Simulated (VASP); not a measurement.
# KY3F10 (Fm-3m) in VASP: single point with PBE

Aim: the single point of KY3F10 with PBE.

Everything below comes from runs of VASP 6.6.1. Logs are shortened: lines on timing, memory, paths and dates and some standing lists are left out, and cuts for length are marked.

## Step 1: The structure

It takes space group Fm-3m (No. 225, cubic). The conventional cell has a = 11.544 Å, b = 11.544 Å, c = 11.544 Å, α = 90.00°, β = 90.00°, γ = 90.00°. K (site symmetry -43m) is surrounded by 4 F at 2.75 Å. Y (site symmetry 4mm) is surrounded by 8 F at 2.20 to 2.36 Å. F (site symmetry 3m) has 3 Y at 2.36 Å and 3 F at 2.60 Å as nearest neighbours. F (site symmetry mm2) is surrounded by 2 Y at 2.20 Å.

## Step 2: Single point, PBE

The input, INCAR:

```
SYSTEM = KY3F10
PREC = Accurate ; ENCUT = 520
EDIFF = 1E-6 ; ISMEAR = -1
SIGMA = 0.02 ; LREAL = Auto
LASPH = .True. ; NELM = 100
ALGO = Fast ; ISIF = 2
LWAVE = .False. ; LCHARG = .False.
GGA = PE ; NBANDS = 132
```

The input, KPOINTS:

```
Automatic mesh
0
Gamma
  3 3 3
  0 0 0
```

The input, POSCAR:

```
KY3F10
1.0
    0.0000000000      5.7719500000      5.7719500000
    5.7719500000      0.0000000000      5.7719500000
    5.7719500000      5.7719500000      0.0000000000
K Y F
2 6 20
Direct
    0.7500000000      0.7500000000      0.7500000000
    0.2500000000      0.2500000000      0.2500000000
    0.2403856706      0.7596143294      0.7596143294
    0.7596143294      0.2403856706      0.7596143294
    0.7596143294      0.2403856706      0.2403856706
    0.2403856706      0.7596143294      0.2403856706
    0.7596143294      0.7596143294      0.2403856706
    0.2403856706      0.2403856706      0.7596143294
    0.8875192912      0.8875192912      0.8875192912
    0.6625578736      0.1124807088      0.1124807088
    0.8875192912      0.8875192912      0.3374421264
    0.1124807088      0.6625578736      0.1124807088
    0.3374421264      0.8875192912      0.8875192912
    0.1124807088      0.1124807088      0.1124807088
    0.8875192912      0.3374421264      0.8875192912
    0.1124807088      0.1124807088      0.6625578736
    0.8319468411      0.5000000000      0.5000000000
    0.8319468411      0.5000000000      0.1680531589
    0.5000000000      0.8319468411      0.1680531589
    0.5000000000      0.8319468411      0.5000000000
    0.1680531589      0.5000000000      0.5000000000
    0.5000000000      0.1680531589      0.5000000000
    0.5000000000      0.1680531589      0.8319468411
    0.1680531589      0.5000000000      0.8319468411
    0.1680531589      0.8319468411      0.5000000000
    0.5000000000      0.5000000000      0.8319468411
    0.5000000000      0.5000000000      0.1680531589
    0.8319468411      0.1680531589      0.5000000000
```

Potentials or basis: VASP PAW PBE potentials, release 64 (K_sv, Y_sv, F).

On the command line:

```sh
$ cat potpaw_PBE.64/K_sv/POTCAR potpaw_PBE.64/Y_sv/POTCAR potpaw_PBE.64/F/POTCAR > POTCAR
$ mpirun -np 1 vasp_std > vasp.out
```

OUTCAR:

```text
SYSTEM = KY3F10
   PREC = Accurate
   ENCUT = 520
   EDIFF = 1E-6
   ISMEAR = -1
   LREAL = Auto
   LASPH = .True.
   NELM = 100
   ISIF = 2
   GGA = PE

 ion  position               nearest neighbor table
   1  0.750  0.750  0.750-   9 2.75  11 2.75  13 2.75  15 2.75   4 4.08   7 4.08   3 4.08   5 4.08
                             6 4.08   7 4.08   4 4.08   5 4.08   8 4.08   3 4.08   6 4.08   8 4.08
   2  0.250  0.250  0.250-  14 2.75  12 2.75  10 2.75  16 2.75   6 4.08   7 4.08   3 4.08   4 4.08
                             8 4.08   5 4.08   6 4.08   8 4.08   4 4.08   5 4.08   7 4.08   3 4.08
   3  0.240  0.760  0.760-  20 2.20  24 2.20  25 2.20  26 2.20   9 2.36  12 2.36  13 2.36  16 2.36
                             4 3.92   6 3.92   7 3.92   8 3.92   1 4.08   1 4.08   2 4.08   2 4.08
   4  0.760  0.240  0.760-  17 2.20  23 2.20  26 2.20  28 2.20   9 2.36  10 2.36  15 2.36  16 2.36
                             3 3.92   5 3.92   7 3.92   8 3.92   1 4.08   1 4.08   2 4.08   2 4.08
   5  0.760  0.240  0.240-  18 2.20  22 2.20  27 2.20  28 2.20  10 2.36  11 2.36  14 2.36  15 2.36
                             4 3.92   6 3.92   7 3.92   8 3.92   1 4.08   1 4.08   2 4.08   2 4.08
   6  0.240  0.760  0.240-  19 2.20  21 2.20  25 2.20  27 2.20  11 2.36  12 2.36  13 2.36  14 2.36
                             3 3.92   5 3.92   7 3.92   8 3.92   1 4.08   1 4.08   2 4.08   2 4.08
   7  0.760  0.760  0.240-  17 2.20  18 2.20  19 2.20  20 2.20   9 2.36  10 2.36  11 2.36  12 2.36
                             3 3.92   4 3.92   5 3.92   6 3.92   1 4.08   1 4.08   2 4.08   2 4.08
   8  0.240  0.240  0.760-  21 2.20  22 2.20  23 2.20  24 2.20  13 2.36  14 2.36  15 2.36  16 2.36
                             3 3.92   4 3.92   5 3.92   6 3.92   1 4.08   1 4.08   2 4.08   2 4.08
   9  0.888  0.888  0.888-   3 2.36   4 2.36   7 2.36   1 2.75
[... 5 lines left out ...]
  15  0.888  0.337  0.888-   4 2.36   5 2.36   8 2.36   1 2.75
  16  0.112  0.112  0.663-   3 2.36   4 2.36   8 2.36   2 2.75
  17  0.832  0.500  0.500-   4 2.20   7 2.20
  18  0.832  0.500  0.168-   5 2.20   7 2.20
  19  0.500  0.832  0.168-   6 2.20   7 2.20
  20  0.500  0.832  0.500-   3 2.20   7 2.20
  21  0.168  0.500  0.500-   6 2.20   8 2.20
  22  0.500  0.168  0.500-   5 2.20   8 2.20
  23  0.500  0.168  0.832-   4 2.20   8 2.20
  24  0.168  0.500  0.832-   3 2.20   8 2.20
  25  0.168  0.832  0.500-   3 2.20   6 2.20
  26  0.500  0.500  0.832-   3 2.20   4 2.20
  27  0.500  0.500  0.168-   5 2.20   6 2.20
  28  0.832  0.168  0.500-   4 2.20   5 2.20

  LATTYP: Found a face centered cubic cell.
 ALAT       =    11.5439000000

  Lattice vectors:

 A1 = (   0.0000000000,   5.7719500000,   5.7719500000)
 A2 = (   5.7719500000,   0.0000000000,   5.7719500000)
 A3 = (   5.7719500000,   5.7719500000,   0.0000000000)

Analysis of symmetry for initial positions (statically):
=====================================================================
 Subroutine PRICEL returns:
 Original cell was already a primitive cell.

 Routine SETGRP: Setting up the symmetry group for a
 face centered cubic supercell.

 Subroutine GETGRP returns: Found 48 space group operations
 (whereof 48 operations were pure point group operations)
 out of a pool of 48 trial point group operations.

The static configuration has the point symmetry O_h .

Analysis of symmetry for dynamics (positions and initial velocities):
=====================================================================
 Subroutine PRICEL returns:
 Original cell was already a primitive cell.

 Routine SETGRP: Setting up the symmetry group for a
 face centered cubic supercell.

 Subroutine GETGRP returns: Found 48 space group operations
 (whereof 48 operations were pure point group operations)
 out of a pool of 48 trial point group operations.

The dynamic configuration has the point symmetry O_h .

 Subroutine INISYM returns: Found 48 space group operations
 (whereof 48 operations are pure point group operations),
 and found     1 'primitive' translations

----------------------------------------------------------------------------------------

                                     Primitive cell

  volume of cell :     384.5897

  direct lattice vectors                    reciprocal lattice vectors
     0.000000000  5.771950000  5.771950000    -0.086625837  0.086625837  0.086625837
     5.771950000  0.000000000  5.771950000     0.086625837 -0.086625837  0.086625837
[... 64 lines left out ...]
                28          28

----------------------------------------------------------------------------------------

 KPOINTS: Automatic mesh

Automatic generation of k-mesh.
 Grid dimensions read from file:
 generate k-points for:    3    3    3

 Generating k-lattice:

  Cartesian coordinates                     Fractional coordinates (reciprocal lattice)
    -0.028875279  0.028875279  0.028875279     0.333333333  0.000000000  0.000000000
     0.028875279 -0.028875279  0.028875279     0.000000000  0.333333333  0.000000000
     0.028875279  0.028875279 -0.028875279     0.000000000  0.000000000  0.333333333

  Length of vectors
     0.050013450  0.050013450  0.050013450

  Shift w.r.t. Gamma in fractional coordinates (k-lattice)
     0.000000000  0.000000000  0.000000000

 Subroutine IBZKPT returns following result:
 ===========================================

 Found      4 irreducible k-points:

 Following reciprocal coordinates:
            Coordinates               Weight
  0.000000  0.000000  0.000000      1.000000
  0.333333  0.000000  0.000000      8.000000
  0.333333  0.333333  0.000000      6.000000
 -0.333333  0.333333  0.000000     12.000000
   k-points           NKPTS =      4   k-points in BZ     NKDIM =      4   number of bands    NBANDS=    132
   number of dos      NEDOS =    301   number of ions     NIONS =     28
   total plane-waves  NPLWV = 262144
   dimension x,y,z NGX =    64 NGY =   64 NGZ =   64
   dimension x,y,z NGXF=   128 NGYF=  128 NGZF=  128
   ions per type =               2   6  20
   NGX,Y,Z   is equivalent  to a cutoff of  13.03, 13.03, 13.03 a.u.
   NGXF,Y,Z  is equivalent  to a cutoff of  26.07, 26.07, 26.07 a.u.
 SYSTEM =  KY3F10
   PREC   = accura    normal or accurate (medium, high low for compatibility)
   ISTART =      0    job   : 0-new  1-cont  2-samecut
   ICHARG =      2    charge: 1-file 2-atom 10-const
   ISPIN  =      1    spin polarized calculation?
   LNONCOLLINEAR =      F non collinear calculations
   LSORBIT =      F    spin-orbit coupling
   LASPH  =      T    aspherical Exc in radial PAW
   ENCUT  =  520.0 eV  38.22 Ry    6.18 a.u.  15.18 15.18 15.18*2*pi/ulx,y,z
   NELM   =    100;   NELMIN=  2; NELMDL= -5     # of ELM steps
   EDIFF  = 0.1E-05   stopping-criterion for ELM
   LREAL  =      T    real-space projection
   EDIFFG = 0.1E-04   stopping-criterion for IOM
   NSW    =      0    number of steps for IOM
   IBRION =     -1    ionic relax: 0-MD 1-quasi-New 2-CG
   NFREE  =      0    steps in history (QN), initial steepest desc. (CG)
   ISIF   =      2    stress and relaxation
   ISYM   =      2    0-nonsym 1-usesym 2-fastsym
   POTIM  = 0.5000    time-step for ionic-motion
   TEBEG  =    0.0;   TEEND  =   0.0 temperature during run
   PSTRESS=    0.0 pullay stress
   NELECT =     224.0000    total number of electrons
   NUPDOWN=      -1.0000    fix difference up-down
   EMIN   =  10.00;   EMAX   =-10.00  energy-range for DOS
   EFERMI =   0.00;   METHOD = LEGACY
   ISMEAR =    -1;   SIGMA  =   0.02  broadening in eV -4-tet -1-fermi 0-gaus
   EFERMI_NEDOS =   21; number of points for ismear=-14 and -15
   IALGO  =     68    algorithm
   IMIX   =      4    mixing-type and parameters
     AMIX     =   0.40;   BMIX     =  1.00
     AMIX_MAG =   1.60;   BMIX_MAG =  1.00
  volume/ion in A,a.u.               =      13.74        92.69
  Fermi-wavevector in a.u.,A,eV,Ry     =   1.367178  2.583591 25.431665  1.869175
  Thomas-Fermi vector in A             =   2.493253
   LORBIT       =      0    0 simple, 1 ext, 2 COOP (PROOUT), +10 PAW based schemes
   GGA     = PE    functional components
   LHFCALC =     F    Hartree Fock is set to
   AEXX    =    0.0000 exact exchange contribution
   IVDW    =     0    specifies the selected vdW correction
   LEPSILON=     F    determine dielectric tensor
   LRPA    =     F    only Hartree local field effects (RPA)
 non-spin polarized calculation
 RMM-DIIS sequential band-by-band and
  energy-cutoff  :      520.00
  volume of cell :      384.59
 maximum number of plane-waves:     10417
 NGX is ok and might be reduce to    64
   NGX = 31   NGY = 31   NGZ = 31

 number of electron     224.0000043 magnetization

 Free energy of the ion-electron system (eV)
  ---------------------------------------------------
  ext. energy  EPLUGINS =         0.00000000
  ---------------------------------------------------
  free energy    TOTEN  =      -188.19143766 eV

  energy without entropy =     -188.19143766  energy(sigma->0) =     -188.19143766

 E-fermi :  -0.7770     XC(G=0):  -9.7859

 val. band max:       -1.3728896035   @ k =   0.0000   0.0000   0.0000
 cond. band min:       5.6439814122   @ k =   0.0000   0.0000   0.0000
 fundamental gap:      7.0168710157
 Fermi energy:        -0.7769792939

 k-point     1 :       0.0000    0.0000    0.0000
  band No.  band energies     occupation
      1     -39.9120      2.00000
      2     -39.8897      2.00000
      3     -39.8897      2.00000
      4     -39.8897      2.00000
      5     -39.8787      2.00000
      6     -39.8787      2.00000
[... 497 lines left out ...]
    123       7.6234      0.00000
    124       7.7498      0.00000
 [bands above 124 left out]

------------------------ aborting loop because EDIFF is reached ----------------------------------------

  FORCE on cell =-STRESS in cart. coord.  units (eV):
  Direction    XX          YY          ZZ          XY          YZ          ZX
  --------------------------------------------------------------------------------------
  -------------------------------------------------------------------------------------
  Total        6.6713977      6.6713977      6.6713977     -0.0000000     -0.0000000     -0.0000000
  in kB       27.7926357     27.7926357     27.7926357     -0.0000000     -0.0000000     -0.0000000
  external PRESSURE =      27.7926357 kB  Pullay stress =       0.0000000 kB

 VOLUME and BASIS-vectors are now :
 -----------------------------------------------------------------------------
  energy-cutoff  :      520.00
  volume of cell :      384.59
      direct lattice vectors                 reciprocal lattice vectors
     0.000000000  5.771950000  5.771950000    -0.086625837  0.086625837  0.086625837
     5.771950000  0.000000000  5.771950000     0.086625837 -0.086625837  0.086625837
     5.771950000  5.771950000  0.000000000     0.086625837  0.086625837 -0.086625837

 POSITION                                       TOTAL-FORCE (eV/Angst)
 -----------------------------------------------------------------------------------
      8.65793      8.65793      8.65793        -0.000000     -0.000000     -0.000000
      2.88598      2.88598      2.88598        -0.000000     -0.000000     -0.000000
      8.76891      5.77195      5.77195         0.019486     -0.000000     -0.000000
      5.77195      8.76891      5.77195        -0.000000      0.019486     -0.000000
      2.77499      5.77195      5.77195        -0.019486     -0.000000     -0.000000
      5.77195      2.77499      5.77195        -0.000000     -0.019486     -0.000000
[... 20 lines left out ...]
      3.85597      3.85597      5.77195         0.001359      0.001359     -0.000000
      3.85597      7.68793      5.77195         0.001359     -0.001359     -0.000000
 -----------------------------------------------------------------------------------
    total drift:                                0.000000     -0.000000      0.000000

  FREE ENERGIE OF THE ION-ELECTRON SYSTEM (eV)
  ---------------------------------------------------
  free  energy   TOTEN  =      -188.1914376629 eV

  energy  without entropy=     -188.1914376629  energy(sigma->0) =     -188.19143766
```

Wall time 20 min (1 thread of Intel Xeon 6975P-C (Granite Rapids), shared host); peak memory 0.69 GiB.

What came out:

* Free energy: -188.1914 eV
* Pressure: 2.8 GPa
* Largest force: 0.019 eV/Å
* Band gap on the k mesh: 7.02 eV, direct

Forces in eV/Å, atoms in the order of the input:
```
K    0.000  0.000  0.000
K    0.000  0.000  0.000
Y    0.019  0.000  0.000
Y    0.000  0.019  0.000
Y   -0.019  0.000  0.000
Y    0.000 -0.019  0.000
Y    0.000  0.000  0.019
Y    0.000  0.000 -0.019
F    0.003  0.003  0.003
F   -0.003  0.003  0.003
F   -0.003 -0.003  0.003
F    0.003 -0.003  0.003
F    0.003 -0.003 -0.003
F   -0.003 -0.003 -0.003
F   -0.003  0.003 -0.003
F    0.003  0.003 -0.003
F    0.000 -0.001 -0.001
F    0.001  0.000 -0.001
F    0.000  0.001 -0.001
F   -0.001  0.000 -0.001
F    0.000  0.001  0.001
F    0.001  0.000  0.001
F    0.000 -0.001  0.001
F   -0.001  0.000  0.001
F   -0.001  0.001  0.000
F   -0.001 -0.001  0.000
F    0.001  0.001  0.000
F    0.001 -0.001  0.000
```

Caveat: an odd mesh through Γ misses points on the zone boundary, where band edges often lie.
